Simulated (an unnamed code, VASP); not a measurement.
# Cross-check of Bi2Pt between VASP and the unnamed code

Wanted: the spread between two codes on one cell, functional and k mesh. The cell is taken from a series of runs on this material, whose earlier steps may have relaxed, scaled, displaced or heated it; both programs get it as it stands.

Main program and level: unnamed code; plane waves, with VASP 6.6.1 beside it; PBEsol.

**1. Starting point**

The structure is trigonal, space group P31m (No. 157). Conventional cell: a = 6.620 Å, b = 6.620 Å, c = 6.347 Å, α = 90.00°, β = 90.00°, γ = 120.00°. Bi has 3 Pt at 2.74 Å nearest. Nearest to Bi lie 3 Pt at 2.81 Å. Nearest to Bi lie 3 Pt at 2.83 to 2.85 Å. Nearest to Pt lie 6 Bi at 2.74 to 2.85 Å and 2 Pt at 3.05 Å. Farther neighbours are not listed.

Structure file:

```cif
data_structure
_symmetry_space_group_name_H-M 'P 1'
_symmetry_Int_Tables_number 1
_cell_length_a 6.6200
_cell_length_b 6.6200
_cell_length_c 6.3472
_cell_angle_alpha 90.000
_cell_angle_beta 90.000
_cell_angle_gamma 120.000
_cell_volume 240.89
loop_
_atom_site_label
_atom_site_type_symbol
_atom_site_fract_x
_atom_site_fract_y
_atom_site_fract_z
_atom_site_occupancy
Bi1 Bi 0.00000 0.00000 0.33120 1
Bi2 Bi 0.66667 0.33333 0.21280 1
Bi3 Bi 0.33333 0.66667 0.21280 1
Bi4 Bi 0.61255 0.00000 0.73393 1
Bi5 Bi 0.00000 0.61255 0.73393 1
Bi6 Bi 0.38745 0.38745 0.73393 1
Pt7 Pt 0.26571 0.00000 0.99990 1
Pt8 Pt 0.00000 0.26571 0.99990 1
Pt9 Pt 0.73429 0.73429 0.99990 1
```

**2. The unnamed code: single point, PBEsol**

The unnamed code runs on its default PAW (the set named soft_2) files.

A single point takes one fixed geometry, so differences don't come from the geometry; what else differs is listed under the comparison.

input.yaml

```yaml
crystal:
  lattice:
    - [6.6199725988, 0.0, 0.0]
    - [-3.3099862994, 5.7330644429, 0.0]
    - [0.0, 0.0, 6.34723732]
  atoms:
    - { symbol: Bi, position: [0.0, 0.0, 0.33119534] }
    - { symbol: Bi, position: [0.66666667, 0.33333333, 0.21280371] }
    - { symbol: Bi, position: [0.33333333, 0.66666667, 0.21280371] }
    - { symbol: Bi, position: [0.61254754, 0.0, 0.73392804] }
    - { symbol: Bi, position: [0.0, 0.61254754, 0.73392804] }
    - { symbol: Bi, position: [0.38745246, 0.38745246, 0.73392804] }
    - { symbol: Pt, position: [0.26570798, 0.0, 0.99990404] }
    - { symbol: Pt, position: [0.0, 0.26570798, 0.99990404] }
    - { symbol: Pt, position: [0.73429202, 0.73429202, 0.99990404] }
kpoints:
  mp_grid: { grid: [3, 3, 4] }
hamiltonian:
  xc: pbesol
scf:
  occupations: { method: gaussian, width: 0.1 }
output:
  forces: true
  stress: true
  eigenvalues: true
```

Run with:

```bash
$ dft run input.yaml --threads 4 --pin off --max-ram 16384MiB --backend cpu --events-out ev --progress --plain --runs-dir out
```

Numbers of over 12 decimals in the logs are rounded to 6 here.

What it wrote:

```text
Engine: dft, aarch64-unknown-linux-gnu
Pseudopotentials: kind: paw
Pseudopotential: Bi, paw, valence charge 15, recommended cutoff 420 eV (normal), Bi.paw
Pseudopotential: Pt, paw, valence charge 18, recommended cutoff 420 eV (normal), Pt.paw
Functional definition: PBEsol
  exchange = pbesol_x
  correlation = pbesol_c
Crystal: 9 atoms, lattice volume = 240.895 Å³
Basis set: ecut = 420 eV, 4665 PW (Γ), exchange–correlation on 90×90×90 points (8 copies of the dense FFT grid, shifted against one another)
Bands: 87, of which v1, the nominal top of the filled ones, is band 72 counted from 1 (71 counted from 0)
Symmetry: 6 space group operations
Space group: P31m (ITA 157), of the structure as read, at distance tolerance 6.2e-5 Å
k-points: 10 of 36 (time reversal used)
Non-local potential: Bi, projectors of the file, l = 0: 2, l = 1: 2, l = 2: 2, l = 3: 2
Non-local potential: Pt, projectors of the file, l = 0: 3, l = 1: 2, l = 2: 2, l = 3: 1
PAW form: soft (Blöchl's): semilocal exchange-correlation on the pseudo side does not see the compensation charge
PAW frozen core: Bi, regenerated for the run's functional, and the local potential with it (the file was generated under x = pbe(κ = 0.804, μ = 0.219515), c = pbe(β = 0.066725))
PAW frozen core: Pt, regenerated for the run's functional, and the local potential with it (the file was generated under x = pbe(κ = 0.804, μ = 0.219515), c = pbe(β = 0.066725))
PAW one-centre angular grid: Bi, 590 points (default); XC on 64 Gauss nodes
PAW one-centre angular grid: Pt, 590 points (default); XC on 64 Gauss nodes
Initial density: superposition of atomic densities (neutral atoms: chi_scale 0, normalization atom), corrected by the library's trained network
Initial wavefunctions: pseudopotential atomic-orbital guess
Functional: x = pbesol(κ = 0.804, μ = 0.123457), c = pbesol(β = 0.046)
SCF iter   1: F=—  HF=-110605.526949 eV  |F-HF|=—  |Δ(HF+E_count)|=         —  Δρ=4.63e-3  dr2=7.00e-2  ethr=1.77e-3  ⟨swp⟩=6.3  Hψ=3272  notcnv=0  defer=16
preconditioner: auto → Kerker (q_TF=auto, 2.504 Å⁻¹)  [metal: Δε(μ)=0.065 eV  Ē_g=17.051 eV  σ=0.100 eV  W_gap=0.35  n_scr=70 (ndim 8)  ℏωp=26.2 eV  f_vac=0.004  D(μ)=3.10/eV (n_scr^D=20)]
SCF iter   2: F=—  HF=-110605.519625 eV  |F-HF|=—  |Δ(HF+E_count)|=   7.32e-3  Δρ=2.45e-3  dr2=2.11e-2  ethr=4.86e-5  ⟨swp⟩=1.7  Hψ=1019  notcnv=0  defer=18
SCF iter   3: F=—  HF=-110605.516310 eV  |F-HF|=—  |Δ(HF+E_count)|=   3.32e-3  Δρ=4.88e-4  dr2=1.12e-3  ethr=1.46e-5  ⟨swp⟩=2.0  Hψ=1029  notcnv=0  defer=18
SCF iter   4: F=—  HF=-110605.516172 eV  |F-HF|=—  |Δ(HF+E_count)|=   1.38e-4  Δρ=1.63e-4  dr2=1.66e-4  ethr=7.79e-7  ⟨swp⟩=2.0  Hψ=1092  notcnv=0  defer=18
SCF iter   5: F=—  HF=-110605.516163 eV  |F-HF|=—  |Δ(HF+E_count)|=   8.90e-6  Δρ=6.25e-5  dr2=1.56e-5  ethr=1.15e-7  ⟨swp⟩=2.0  Hψ=1005  notcnv=0  defer=18
SCF iter   6: F=—  HF=-110605.515933 eV  |F-HF|=—  |Δ(HF+E_count)|=   2.31e-4  Δρ=1.51e-5  dr2=1.01e-6  ethr=1.08e-8  ⟨swp⟩=2.0  Hψ=1061  notcnv=0  defer=18
SCF iter   7: F=-110605.515933 eV  HF=-110605.515933 eV  |F-HF|=2.90e-8  |Δ(HF+E_count)|=   1.29e-7  Δρ=3.94e-6  dr2=7.35e-8  ethr=6.94e-11  ⟨swp⟩=9.9  Hψ=4728  notcnv=0
SCF 1 converged in 7 iterations: F = -110605.515933 eV  dr2 = 7.35e-8
  greatest PAW one-centre occupation: 1.000 electrons in one spin orbital (limit 2), on the Pt atom at site 8 (counted from 0), in its partial waves of l = 0
SCF converged after 7 iterations
Free energy (F): -110605.515933 eV
Harris-Foulkes:  -110605.515933 eV  (|F-HF|=2.90e-8)
Internal energy: -110605.499654 eV  (E = F + TS)
E sigma→0 (E₀):  -110605.507794 eV
Entropy (-TS):   -0.016278 eV (-1.809 meV/atom)
Fermi energy:    13.045996 eV
--- Per-component energies (eV) ---
  E_band       = -1307.842831
  E_kinetic    = 3733.213474
  E_local      = -16976.386949  (includes V_loc(G=0)·N_el)
  E_nonlocal   = 3983.614972
  E_hartree    = 6164.115161
  E_xc         = -1682.206335
  E_vxc        = -1771.828546  (∫ρ·V_xc dr)
  E_paw        = -91011.290640  (= ΣΔE_a)
  E_vpaw       = -2604.696807  (= ΣTr[D̂ρ^β])
  E_aug_tail   = -0.002189  (compensation charges beyond the density's cutoff)
  E_ewald      = -14817.956605
  E_core_change = 1.399457  (= ΣΔE_core)
  E_smearing   = -0.016278  (= −TS)
  E_closure    = -0.000000  (closes the sum)
  Σ components = -110605.515933   (vs F -110605.515933, Δ=0.00e0)
--- Forces (eV/Å), atoms counted from 1 ---
  atom   1  Bi    -0.00000000     0.00000000    -0.00248227
  atom   2  Bi    -0.00000000     0.00000000    -0.09750293
  atom   3  Bi    -0.00000000    -0.00000000    -0.09750293
  atom   4  Bi    -0.09765910     0.00000000     0.03665914
  atom   5  Bi     0.04882955    -0.08457526     0.03665914
  atom   6  Bi     0.04882955     0.08457526     0.03665914
  atom   7  Pt    -0.09724013     0.00000000     0.02916307
  atom   8  Pt     0.04862006    -0.08421242     0.02916307
  atom   9  Pt     0.04862006     0.08421242     0.02916307
  max |Σ_I F_I| component: 2.15e-5 eV/Å
--- Stress (GPa, compression-positive) ---
       -2.080949       0.000000       0.000000
        0.000000      -2.080949       0.000000
        0.000000       0.000000      -1.898405
  P = ⅓ Tr σ = -2.0201 GPa (-20.201 kbar)
--- Band table (eV; the first three rows and the last of 10) ---
  k-point 0: bands = [... 68 lower, 11.9598, 11.9773, 12.3803, 12.3803, 13.4699, 13.4699, 13.7344, 13.8028, ... 11 higher]
  k-point 1: bands = [... 68 lower, 11.3198, 11.8458, 11.8458, 11.9128, 13.9549, 14.3600, 14.5970, 14.5970, ... 11 higher]
  k-point 2: bands = [... 68 lower, 11.5242, 11.5991, 11.5991, 11.8672, 12.1592, 15.1853, 15.6246, 15.6246, ... 11 higher]
  k-point 9: bands = [... 68 lower, 11.0902, 11.8047, 11.8047, 11.8132, 13.9338, 13.9338, 13.9990, 15.9134, ... 11 higher]
```

The job ended after 5 s (4 threads of Arm Neoverse V1, shared host; peak memory 0.75 GiB).

In the SCF lines HF is the Harris–Foulkes energy and dr2 the Hartree energy of the density residual, in eV; the loop may stop once dr2 is under the threshold and the program's other checks hold. Hψ counts applications of the Hamiltonian.

The run ends at a pressure of -2.02 GPa, with forces up to 0.10 eV/Å.

[end of part 1 of 2]

[Lines on the potential files, build, host, timing and source positions are cut from VASP's logs without a mark.]

[Logs are printed without paths, hosts, clocks, repeated set-up lines and the standing remarks that a program may print on its own settings, such as how far it seeks lower states.]

[Hosts, paths, dates, database ids (printed as entryN), source tags and the programs' standing remarks are cut or masked in the printed files.]

[VASP runs that did not converge can be left out without a line of their own.]
